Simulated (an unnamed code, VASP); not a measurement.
**BiTeBr: VASP beside the unnamed code**

Aim: how closely do two programs agree when they are given the same cell, functional and k mesh?

Calculated with the unnamed code; plane waves, with VASP 6.6.1 beside it; band structure at r2SCAN, band structure at LDA, spin-orbit coupling and band structure at r2SCAN, spin-orbit coupling.

## 1. The starting structure

The structure is trigonal, space group P3m1 (No. 156). The conventional cell has a = 4.310 Å, b = 4.310 Å, c = 6.808 Å, α = 90.00°, β = 90.00°, γ = 120.00°. Nearest to Bi lie 3 Te at 3.02 Å and 3 Br at 3.07 Å. Nearest to Te lie 3 Bi at 3.02 Å. Br has 3 Bi at 3.07 Å nearest. Farther neighbours and most contacts between anions are not listed.

Coordinates:

```cif
data_structure
_symmetry_space_group_name_H-M 'P 1'
_symmetry_Int_Tables_number 1
_cell_length_a 4.3096
_cell_length_b 4.3096
_cell_length_c 6.8078
_cell_angle_alpha 90.000
_cell_angle_beta 90.000
_cell_angle_gamma 120.000
_cell_volume 109.50
loop_
_atom_site_label
_atom_site_type_symbol
_atom_site_fract_x
_atom_site_fract_y
_atom_site_fract_z
_atom_site_occupancy
Bi1 Bi 0.00000 0.00000 0.00437 1
Te2 Te 0.33333 0.66667 0.25636 1
Br3 Br 0.66667 0.33333 0.73927 1
```

## 2. VASP: band structure, r2SCAN

The same path points are solved in both programs, so levels can be compared one by one.

Lines of VASP's logs that name or quote its potential files are left out.

Contents of INCAR:

```
SYSTEM = BiTeBr
PREC = Accurate
ENCUT = 350
EDIFF = 1E-06
NELM = 100
ISMEAR = 0
SIGMA = 0.03
LREAL = .FALSE.
ALGO = Normal
METAGGA = R2SCAN
LASPH = .TRUE.
NBANDS = 27
LORBIT = 11
LWAVE = .FALSE.
LCHARG = .FALSE.
KPAR = 4
```

Contents of POSCAR:

```
BiTeBr
1.0
    4.3096251506      0.0000000000      0.0000000000
   -2.1548125753      3.7322448612      0.0000000000
    0.0000000000      0.0000000000      6.8077732200
Bi Te Br
1 1 1
Direct
    0.0000000000      0.0000000000      0.0043667971
    0.3333333333      0.6666666667      0.2563603886
    0.6666666667      0.3333333333      0.7392728142
```

Contents of KPOINTS:

```
Automatic mesh
0
Gamma
6 6 4
0 0 0
```

Contents of KPOINTS_OPT:

```
Line mode
10
Line-mode
Reciprocal
  0.00000000   0.00000000   0.00000000 GAMMA
  0.50000000   0.00000000   0.00000000 M

  0.50000000   0.00000000   0.00000000 M
  0.33333333   0.33333333   0.00000000 K

  0.33333333   0.33333333   0.00000000 K
  0.00000000   0.00000000   0.00000000 GAMMA

  0.00000000   0.00000000   0.00000000 GAMMA
  0.00000000   0.00000000   0.50000000 A

  0.00000000   0.00000000   0.50000000 A
  0.50000000   0.00000000   0.50000000 L

  0.50000000   0.00000000   0.50000000 L
  0.33333333   0.33333333   0.50000000 H

  0.33333333   0.33333333   0.50000000 H
  0.00000000   0.00000000   0.50000000 A

  0.50000000   0.00000000   0.50000000 L
  0.50000000   0.00000000   0.00000000 M

  0.33333333   0.33333333   0.00000000 K
  0.33333333   0.33333333   0.50000000 H
```

PAW data sets: Bi_d, Te and Br (PBE family, release 64).

Launch:

```console
> mpirun -np 4 vasp_std
```

Numbers of over 12 decimals in the logs are rounded to 6 here.

What it wrote:

```text
[banner, memory and clock lines left out]
running    4 mpi-ranks, on    1 nodes
 distrk:  each k-point on    1 cores,    4 groups
 distr:  one band on    1 cores,    1 groups

 POSCAR found type information on POSCAR BiTeBr
 POSCAR found :  3 types and       3 ions
|                                                                             |
|               ----> ADVICE to this user running VASP <----                  |
|                                                                             |
|     You enforced a specific xc type in the INCAR file but a different       |
|     [... a line on the potential file left out ...]
|     I HOPE YOU KNOW WHAT YOU ARE DOING!                                     |
|                                                                             |

 LDA part: xc-table for (None), standard interpolation
 POSCAR, INCAR and KPOINTS ok, starting setup
 FFT: planning ... GRIDC
 FFT: planning ... GRID_SOFT
 FFT: planning ... GRID
 WAVECAR not read
 entering main loop
       N       E                     dE             d eps       ncg     rms          rms(c)
DAV:   1     0.110271218464E+03    0.11027E+03   -0.99490E+03  1312   0.729E+02
DAV:   2    -0.856699185683E+02   -0.19594E+03   -0.18598E+03  1452   0.228E+02
DAV:   3    -0.104471833799E+03   -0.18802E+02   -0.18647E+02  1583   0.816E+01
DAV:   4    -0.104970170885E+03   -0.49834E+00   -0.49797E+00  1538   0.156E+01
DAV:   5    -0.104991264981E+03   -0.21094E-01   -0.21092E-01  1916   0.287E+00    0.477E+00
DAV:   6    -0.988173590355E+02    0.61739E+01   -0.15595E+00  1570   0.125E+01    0.386E+00
DAV:   7    -0.988272777566E+02   -0.99187E-02   -0.38486E-01  1567   0.262E+00    0.159E+00
DAV:   8    -0.988380468987E+02   -0.10769E-01   -0.38494E-02  1524   0.117E+00    0.807E-01
DAV:   9    -0.988413890949E+02   -0.33422E-02   -0.73538E-03  1483   0.557E-01    0.136E-01
DAV:  10    -0.988416182063E+02   -0.22911E-03   -0.91557E-04  1625   0.152E-01    0.876E-02
DAV:  11    -0.988416721516E+02   -0.53945E-04   -0.21044E-04  1469   0.792E-02    0.314E-02
DAV:  12    -0.988416765157E+02   -0.43641E-05   -0.22072E-05  1969   0.260E-02    0.130E-02
DAV:  13    -0.988416788169E+02   -0.23012E-05   -0.26112E-06  1394   0.113E-02    0.539E-03
DAV:  14    -0.988416788103E+02    0.65511E-08   -0.14670E-06   875   0.102E-02
   1 F= -.98841679E+02 E0= -.98841679E+02  d E =-.238416E-15
 Start KPOINTS_OPT (optional k-point list driver)
k-point batch [1-24\90]
       N       E                     dE             ncg
DAV:   1    -0.856409905046E+03   -0.13477E+05     1312
DAV:   2    -0.551650437836E+04   -0.46601E+04     1500
DAV:   3    -0.598033552832E+04   -0.46383E+03     1574
DAV:   4    -0.599309795797E+04   -0.12762E+02     1586
DAV:   5    -0.599364728777E+04   -0.54933E+00     1950
DAV:   6    -0.599365887421E+04   -0.11586E-01     1641
DAV:   7    -0.599365905136E+04   -0.17714E-03     1971
DAV:   8    -0.599365905375E+04   -0.23993E-05     1273
DAV:   9    -0.599365905397E+04   -0.21802E-06     1136
[...]
k-point batch [73-90\90]
       N       E                     dE             ncg
DAV:   1     0.156548087372E+04   -0.13394E+05      980
DAV:   2    -0.193768489346E+04   -0.35032E+04     1139
DAV:   3    -0.227435572310E+04   -0.33667E+03     1208
DAV:   4    -0.228313378176E+04   -0.87781E+01     1181
DAV:   5    -0.228350852873E+04   -0.37475E+00     1479
DAV:   6    -0.228351435039E+04   -0.58217E-02     1242
DAV:   7    -0.228351444629E+04   -0.95905E-04     1511
DAV:   8    -0.228351444707E+04   -0.77790E-06      911
```

From OUTCAR (step 2):

```text
ion  position               nearest neighbor table
   1  0.000  0.000  0.004-   2 3.02   2 3.02   2 3.02   3 3.07   3 3.07   3 3.07
   2  0.333  0.667  0.256-   1 3.02   1 3.02   1 3.02
   3  0.667  0.333  0.739-   1 3.07   1 3.07   1 3.07

  LATTYP: Found a hexagonal cell.
 ALAT       =     4.3096251506
 C/A-ratio  =     1.5796671363

 Subroutine GETGRP returns: Found  6 space group operations
 (whereof  6 operations were pure point group operations)

The static configuration has the point symmetry C_3v.

 Found     24 irreducible k-points:

   k-points           NKPTS =     24   k-points in BZ     NKDIM =     24   number of bands    NBANDS=     27

   dimension x,y,z NGX =    28 NGY =   28 NGZ =   42
   dimension x,y,z NGXF=    56 NGYF=   56 NGZF=   84

   ENCUT  =  350.0 eV  25.72 Ry    5.07 a.u.   6.57  6.57 10.38*2*pi/ulx,y,z

   NELECT =      28.0000    total number of electrons

 k-points in reciprocal lattice and weights: Automatic mesh
   0.00000000  0.00000000  0.00000000       0.007
   0.16666667 -0.00000000  0.00000000       0.042
   0.33333333 -0.00000000  0.00000000       0.042
   0.50000000  0.00000000  0.00000000       0.021
   0.16666667  0.16666667  0.00000000       0.042
   0.33333333  0.16666667  0.00000000       0.083
   0.33333333  0.33333333  0.00000000       0.014
   0.00000000  0.00000000  0.25000000       0.014
   0.16666667 -0.00000000  0.25000000       0.042
[...]
0.33333333  0.16666667  0.50000000       0.083
   0.33333333  0.33333333  0.50000000       0.014

 average (electrostatic) potential at core
       1-114.4443       2 -95.4918       3 -66.7270

 E-fermi :   2.9415

 k-point     1 :       0.0000    0.0000    0.0000
  band No.  band energies     occupation
    ...
     10       0.8369      2.00000
     11       0.8768      2.00000
     12       2.1830      2.00000
     13       2.2148      2.00000
     14       2.2148      2.00000
     15       4.6653      0.00000
     16       5.4935      0.00000
     17       5.4935      0.00000
     18       9.7937      0.00000
     19      10.7581      0.00000
    ...

 k-point     2 :       0.1667   -0.0000    0.0000
  band No.  band energies     occupation
    ...
     10       0.5605      2.00000
     11       0.5620      2.00000
     12       1.8860      2.00000
     13       2.0953      2.00000
     14       2.5909      2.00000
     15       4.9781      0.00000
     16       5.8198      0.00000
     17       5.8382      0.00000
     18       9.4508      0.00000
     19      10.5057      0.00000
    ...

 k-point     3 :       0.3333   -0.0000    0.0000
  band No.  band energies     occupation
    ...
     10      -0.1669      2.00000
     11       0.1030      2.00000
     12       1.4087      2.00000
     13       1.8954      2.00000
     14       2.3266      2.00000
     15       5.1452      0.00000
     16       6.1938      0.00000
     17       6.8582      0.00000
     18       8.5471      0.00000
     19      10.8596      0.00000
    ...

  Total        0.3746319      0.3746319      0.5426074      0.0000000     -0.0000000      0.0000000
  in kB        5.4815148      5.4815148      7.9392890      0.0000000     -0.0000000      0.0000000
  external PRESSURE =       6.3007729 kB  Pullay stress =       0.0000000 kB

  energy-cutoff  :      350.00
  volume of cell :      109.50
      direct lattice vectors                 reciprocal lattice vectors
     4.309625151  0.000000000  0.000000000     0.232038742  0.133967630  0.000000000
    -2.154812575  3.732244861  0.000000000     0.000000000  0.267935261  0.000000000
     0.000000000  0.000000000  6.807773220     0.000000000  0.000000000  0.146890910

 POSITION                                       TOTAL-FORCE (eV/Angst)
 -----------------------------------------------------------------------------------
      0.00000      0.00000      0.02973        -0.000000     -0.000000      0.061164
     -0.00000      2.48816      1.74524        -0.000000      0.000000      0.151121
      2.15481      1.24408      5.03280         0.000000      0.000000     -0.212285
 -----------------------------------------------------------------------------------
    total drift:                               -0.000000      0.000000     -0.000903

  FREE ENERGIE OF THE ION-ELECTRON SYSTEM (eV)
  ---------------------------------------------------
  free  energy   TOTEN  =       -98.8416788103 eV

  energy  without entropy=      -98.8416788103  energy(sigma->0) =      -98.84167881

 total charge
# of ion       s       p       d       tot
------------------------------------------
    1        1.596   1.049   9.945  12.590
    2        1.398   1.979   0.022   3.399
    3        1.614   3.251   0.012   4.877
--------------------------------------------------
tot          4.608   6.278   9.979  20.866

[... 3 further parts left out ...]
```

The run ends at a pressure of 0.63 GPa, with forces up to 0.21 eV/Å.

## 3. The unnamed code: band structure, r2SCAN

The unnamed code runs on its default PAW (the set named soft_2) files.

The same cell, functional, mesh and smearing now go to the unnamed code, which takes its cutoff from its data sets.

Contents of input.yaml:

```yaml
crystal:
  lattice:
    - [4.3096251506, 0.0, 0.0]
    - [-2.1548125753, 3.7322448612, 0.0]
    - [0.0, 0.0, 6.80777322]
  atoms:
    - { symbol: Bi, position: [0.0, 0.0, 0.0043667971] }
    - { symbol: Te, position: [0.3333333333, 0.6666666667, 0.2563603886] }
    - { symbol: Br, position: [0.6666666667, 0.3333333333, 0.7392728142] }
hamiltonian:
  xc: r2scan
  pseudopotentials: { kind: paw }
kpoints:
  mp_grid: { grid: [6, 6, 4] }
  band_path:
    path:
      - [0.0, 0.0, 0.0]
      - [0.16667, 0.0, 0.0]
      - [0.33333, 0.0, 0.0]
      - [0.5, 0.0, 0.0]
      - [0.46296, 0.07407, 0.0]
      - [0.40741, 0.18519, 0.0]
      - [0.35185, 0.2963, 0.0]
      - [0.2963, 0.2963, 0.0]
      - [0.18519, 0.18519, 0.0]
      - [0.07407, 0.07407, 0.0]
      - [0.0, 0.0, 0.0]
      - [0.0, 0.0, 0.16667]
      - [0.0, 0.0, 0.33333]
      - [0.0, 0.0, 0.5]
      - [0.11111, 0.0, 0.5]
      - [0.33333, 0.0, 0.5]
      - [0.5, 0.0, 0.5]
      - [0.46296, 0.07407, 0.5]
      - [0.40741, 0.18519, 0.5]
      - [0.35185, 0.2963, 0.5]
      - [0.2963, 0.2963, 0.5]
      - [0.18519, 0.18519, 0.5]
      - [0.07407, 0.07407, 0.5]
      - [0.03704, 0.03704, 0.5]
      - [0.5, 0.0, 0.5]
      - [0.5, 0.0, 0.33333]
      - [0.5, 0.0, 0.16667]
      - [0.5, 0.0, 0.0]
      - [0.33333, 0.33333, 0.11111]
      - [0.33333, 0.33333, 0.27778]
      - [0.33333, 0.33333, 0.5]
    npoints: 1
scf:
  occupations: { method: gaussian, width: 0.03 }
  n_extra_bands: 7
output:
  forces: true
  stress: true
  eigenvalues: true
  write_density: true
  write_potential: true
  elf: true
  volumetric_format: npy
```

Launch:

```console
> dft run input.yaml --threads 2 --pin off --max-ram 4608MiB --backend cpu --events-out ev --progress --plain --runs-dir out
```

What it wrote:

```text
scf.n_extra_bands = 7 over 19 filled bands (N_el = 38.0): the run solves 26 bands
Engine: dft, aarch64-unknown-linux-gnu
Pseudopotentials: kind: paw
Pseudopotential: Bi, paw, valence charge 15, recommended cutoff 500 eV (meta_gga), Bi.paw
Pseudopotential: Te, paw, valence charge 16, recommended cutoff 500 eV (meta_gga), Te.paw
Pseudopotential: Br, paw, valence charge 7, recommended cutoff 500 eV (meta_gga), Br.paw
Functional definition: r2SCAN
  parameter k0 = 0.174
  parameter k1 = 0.065
  parameter a1 = 4.9479
  exchange = r2scan_x(k0 = k0, k1 = k1, a1 = a1)
  correlation = r2scan_c
Crystal: 3 atoms, lattice volume = 109.500 Å³
Basis set: ecut = 500 eV, 2791 PW (Γ), exchange–correlation on 128×128×200 points (64 copies of the dense FFT grid, shifted against one another)
Bands: 26, of which v1, the nominal top of the filled ones, is band 19 counted from 1 (18 counted from 0)
Symmetry: 6 space group operations
Space group: P3m1 (ITA 156), of the structure as read, at distance tolerance 4.8e-5 Å
k-points: 24 of 144 (time reversal used)
Non-local potential: Bi, projectors of the file, l = 0: 2, l = 1: 2, l = 2: 2, l = 3: 2
Non-local potential: Te, projectors of the file, l = 0: 2, l = 1: 2, l = 2: 2, l = 3: 2
Non-local potential: Br, projectors of the file, l = 0: 2, l = 1: 2, l = 2: 2
PAW form: soft (Blöchl's): semilocal exchange-correlation on the pseudo side does not see the compensation charge
PAW frozen core: Bi, regenerated for the run's functional (the file was generated under x = pbe(κ = 0.804, μ = 0.219515), c = pbe(β = 0.066725))
PAW frozen core: Te, regenerated for the run's functional (the file was generated under x = pbe(κ = 0.804, μ = 0.219515), c = pbe(β = 0.066725))
PAW frozen core: Br, regenerated for the run's functional (the file was generated under x = pbe(κ = 0.804, μ = 0.219515), c = pbe(β = 0.066725))
PAW one-centre angular grid: Bi, 590 points (default); XC on 160 Gauss nodes
PAW one-centre angular grid: Te, 590 points (default); XC on 160 Gauss nodes
PAW one-centre angular grid: Br, 302 points (default); XC on 160 Gauss nodes
Initial density: superposition of atomic densities (neutral atoms: chi_scale 0, normalization atom), corrected by the library's trained network
Initial wavefunctions: pseudopotential atomic-orbital guess
Functional: x = r2scan, c = r2scan; τ floored in thin density (d = 2e-4 eV/Å³)
SCF iter   1: F=—  HF=-22200.404702 eV  |F-HF|=—  |Δ(HF+E_count)|=         —  Δρ=3.68e-3  dr2=3.40e-2  dr2_τ=6.18e-3  ethr=1.77e-3  ⟨swp⟩=9.0  Hψ=3746  notcnv=0  defer=2
preconditioner: auto → Resta (q_TF=auto, 2.287 Å⁻¹)  ε∞=2.8  [insulator: Δε(μ)=1.605 eV  Ē_g=11.328 eV  σ=0.030 eV  W_gap=1.00  n_scr=22 (ndim 8)  ℏωp=15.1 eV  f_vac=0.083  D(μ)=0.00/eV (n_scr^D=0)  ε∞_Penn≈2.8]
SCF iter   2: F=—  HF=-22200.410067 eV  |F-HF|=—  |Δ(HF+E_count)|=   5.36e-3  Δρ=1.72e-3  dr2=3.95e-3  dr2_τ=1.99e-4  ethr=8.96e-5  ⟨swp⟩=2.8  Hψ=1065  notcnv=0  defer=65
SCF iter   3: F=—  HF=-22200.410614 eV  |F-HF|=—  |Δ(HF+E_count)|=   5.47e-4  Δρ=5.83e-4  dr2=2.93e-4  dr2_τ=1.26e-5  ethr=1.04e-5  ⟨swp⟩=2.9  Hψ=1097  notcnv=0  defer=65
SCF iter   4: F=—  HF=-22200.410750 eV  |F-HF|=—  |Δ(HF+E_count)|=   1.36e-4  Δρ=1.20e-4  dr2=2.46e-5  dr2_τ=4.36e-7  ethr=7.71e-7  ⟨swp⟩=2.0  Hψ=752  notcnv=0  defer=65
SCF iter   5: F=—  HF=-22200.410752 eV  |F-HF|=—  |Δ(HF+E_count)|=   2.45e-6  Δρ=4.68e-5  dr2=6.00e-6  dr2_τ=1.13e-7  ethr=6.47e-8  ⟨swp⟩=2.0  Hψ=1014  notcnv=0  defer=65
SCF iter   6: F=—  HF=-22200.410753 eV  |F-HF|=—  |Δ(HF+E_count)|=   4.96e-7  Δρ=1.51e-5  dr2=2.20e-7  dr2_τ=9.84e-9  ethr=1.58e-8  ⟨swp⟩=2.0  Hψ=733  notcnv=0  defer=65
SCF iter   7: F=-22200.410753 eV  HF=-22200.410753 eV  |F-HF|=7.06e-9  |Δ(HF+E_count)|=   2.73e-7  Δρ=2.94e-6  dr2=1.51e-8  dr2_τ=3.65e-10  ethr=2.63e-10  ⟨swp⟩=16.3  Hψ=5536  notcnv=0
SCF 1 converged in 7 iterations: F = -22200.410753 eV  dr2 = 1.51e-8
  greatest PAW one-centre occupation: 0.997 electrons in one spin orbital (limit 2), on the Te atom at site 1 (counted from 0), in its partial waves of l = 2
NSCF: frozen V_eff on 31 k-points
SCF converged after 7 iterations
Free energy (F): -22200.410753 eV
Harris-Foulkes:  -22200.410753 eV  (|F-HF|=7.06e-9)
Internal energy: -22200.410753 eV  (E = F + TS)
E sigma→0 (E₀):  -22200.410753 eV
Fermi energy:    6.134017 eV
--- Per-component energies (eV) ---
  E_band       = -491.074549
  E_kinetic    = 613.554396
  E_local      = -3836.512758  (includes V_loc(G=0)·N_el)
  E_nonlocal   = 322.680548
  E_hartree    = 1732.853275
  E_xc         = -506.899550
  E_vxc        = -382.600742  (∫ρ·V_xc dr)
  E_paw        = -17644.722902  (= ΣΔE_a)
  E_vpaw       = -697.275909  (= ΣTr[D̂ρ^β])
  E_aug_tail   = -0.000315  (compensation charges beyond the density's cutoff)
  E_vtau       = 23.372118  (kinetic-family band-sum trace: ∫τ·v_τ [+ j·A + Jᵃ·Aᵃ] dr)
  E_ewald      = -2882.365656
  E_core_change = 1.002209  (= ΣΔE_core)
  E_smearing   = -0.000000  (= −TS)
  E_closure    = 0.000000  (closes the sum)
  Σ components = -22200.410753   (vs F -22200.410753, Δ=0.00e0)
--- Forces (eV/Å), atoms counted from 1 ---
  atom   1  Bi     0.00000000    -0.00000000     0.08052776
  atom   2  Te     0.00000000    -0.00000000     0.13101890
  atom   3  Br     0.00000000     0.00000000    -0.21149479
  max |Σ_I F_I| component: 5.19e-5 eV/Å
--- Stress (GPa, compression-positive) ---
        0.710669       0.000000       0.000000
        0.000000       0.710669      -0.000000
        0.000000      -0.000000       0.941766
  P = ⅓ Tr σ = 0.7877 GPa (7.877 kbar)
--- Band table (eV; the first three rows and the last of 24) ---
  k-point 0: bands = [... 15 lower, 3.4305, 4.7249, 4.7683, 4.7683, 7.2298, 8.0448, 8.0448, 12.3440, ... 3 higher]
  k-point 1: bands = [... 15 lower, 3.3753, 4.8049, 4.8049, 5.0533, 7.0912, 7.9618, 7.9618, 12.4072, ... 3 higher]
  k-point 2: bands = [... 15 lower, 3.3674, 4.8423, 4.8423, 5.3364, 6.9316, 7.8798, 7.8798, 12.2684, ... 3 higher]
  k-point 23: bands = [... 15 lower, 1.8152, 4.0503, 4.5033, 4.9308, 8.1098, 9.0331, 9.3271, 12.9699, ... 3 higher]
```

Run time: 26 s. Hardware: 2 threads of Arm Neoverse N1, shared host; peak memory 0.56 GiB.

## 4. Side by side

Known differences besides the PAW data sets themselves: VASP keeps PBE cores, the unnamed code makes them for the functional; the data sets hold 38 valence electrons in the unnamed code (default PAW (the set named soft_2) files) and 28 in VASP; the cutoff is 500 eV in the unnamed code and 350 eV in VASP. Total energies have different zeros and are not compared.

Compared:

```tsv
quantity	unnamed code	VASP	difference
pressure (GPa)	0.79	0.63	+0.16
gap over the path points (eV)	1.540	1.527	+0.014
```

Forces (eV/Å; atoms numbered as in POSCAR):

```tsv
atom	unnamed code x, y, z	VASP x, y, z
Bi1	0.000, 0.000, 0.081	0.000, 0.000, 0.061
Te2	0.000, 0.000, 0.131	0.000, 0.000, 0.151
Br3	0.000, 0.000, -0.211	0.000, 0.000, -0.212
```

Levels at points of the path, from each program's valence-band top (eV; 4 filled, then empty):

```tsv
k (reciprocal lattice)	unnamed code	VASP
0.000 0.000 0.000	-1.96 -0.67 -0.62 -0.62 1.84 2.65 2.65	-1.97 -0.66 -0.63 -0.63 1.82 2.65 2.65
0.167 0.000 0.000	-2.28 -0.96 -0.74 -0.26 2.14 2.98 3.01	-2.28 -0.96 -0.75 -0.25 2.13 2.98 2.99
0.333 0.000 0.000	-2.74 -1.44 -0.94 -0.52 2.31 3.35 4.02	-2.74 -1.44 -0.95 -0.52 2.30 3.35 4.01
0.500 0.000 0.000	-2.94 -1.91 -1.03 -0.66 2.37 3.43 4.44	-2.94 -1.91 -1.04 -0.66 2.35 3.43 4.44
0.463 0.074 0.000	-2.99 -1.89 -1.21 -0.65 2.61 3.44 4.45	-2.99 -1.89 -1.22 -0.65 2.60 3.44 4.44
0.407 0.185 0.000	-3.05 -1.91 -1.63 -0.76 3.52 3.54 4.45	-3.05 -1.91 -1.62 -0.76 3.52 3.54 4.44
0.352 0.296 0.000	-3.24 -2.08 -1.65 -0.95 3.67 4.27 4.46	-3.24 -2.08 -1.64 -0.96 3.66 4.26 4.45
0.296 0.296 0.000	-3.12 -2.09 -1.60 -0.91 3.63 4.22 4.36	-3.12 -2.09 -1.59 -0.92 3.63 4.22 4.35
0.185 0.185 0.000	-2.38 -1.69 -1.07 -0.44 3.11 3.17 3.76	-2.38 -1.70 -1.07 -0.44 3.11 3.16 3.75
0.074 0.074 0.000	-1.96 -0.86 -0.76 -0.32 2.35 2.48 2.94	-1.96 -0.86 -0.76 -0.31 2.34 2.48 2.94
```

The forces differ by 9.3 meV/Å r.m.s., which is 10.4 % of the r.m.s. force of 0.09 eV/Å (both taken over all components). Among the levels compared (up to four filled and three empty ones at each point), filled levels agree within 9 meV and empty ones within 18 meV.

## 5. Further runs

An all-electron run, which needs no data sets, serves as referee.

```tsv
run	difference in gap over the path points (eV)
as above	0.014
The unnamed code's all-electron LAPW method	0.016
```

The further unnamed-code run took 77 s on 2 threads of Arm Neoverse N1, shared host.

(Part 1 of 3 ends here.)

[Lines on the potential files, build, host, timing and source positions are cut from VASP's logs without a mark.]

[Logs are printed without paths, hosts, clocks, repeated set-up lines and the standing remarks that a program may print on its own settings, such as how far it seeks lower states.]

[Hosts, paths, dates, database ids (printed as entryN), source tags and the programs' standing remarks are cut or masked in the printed files.]
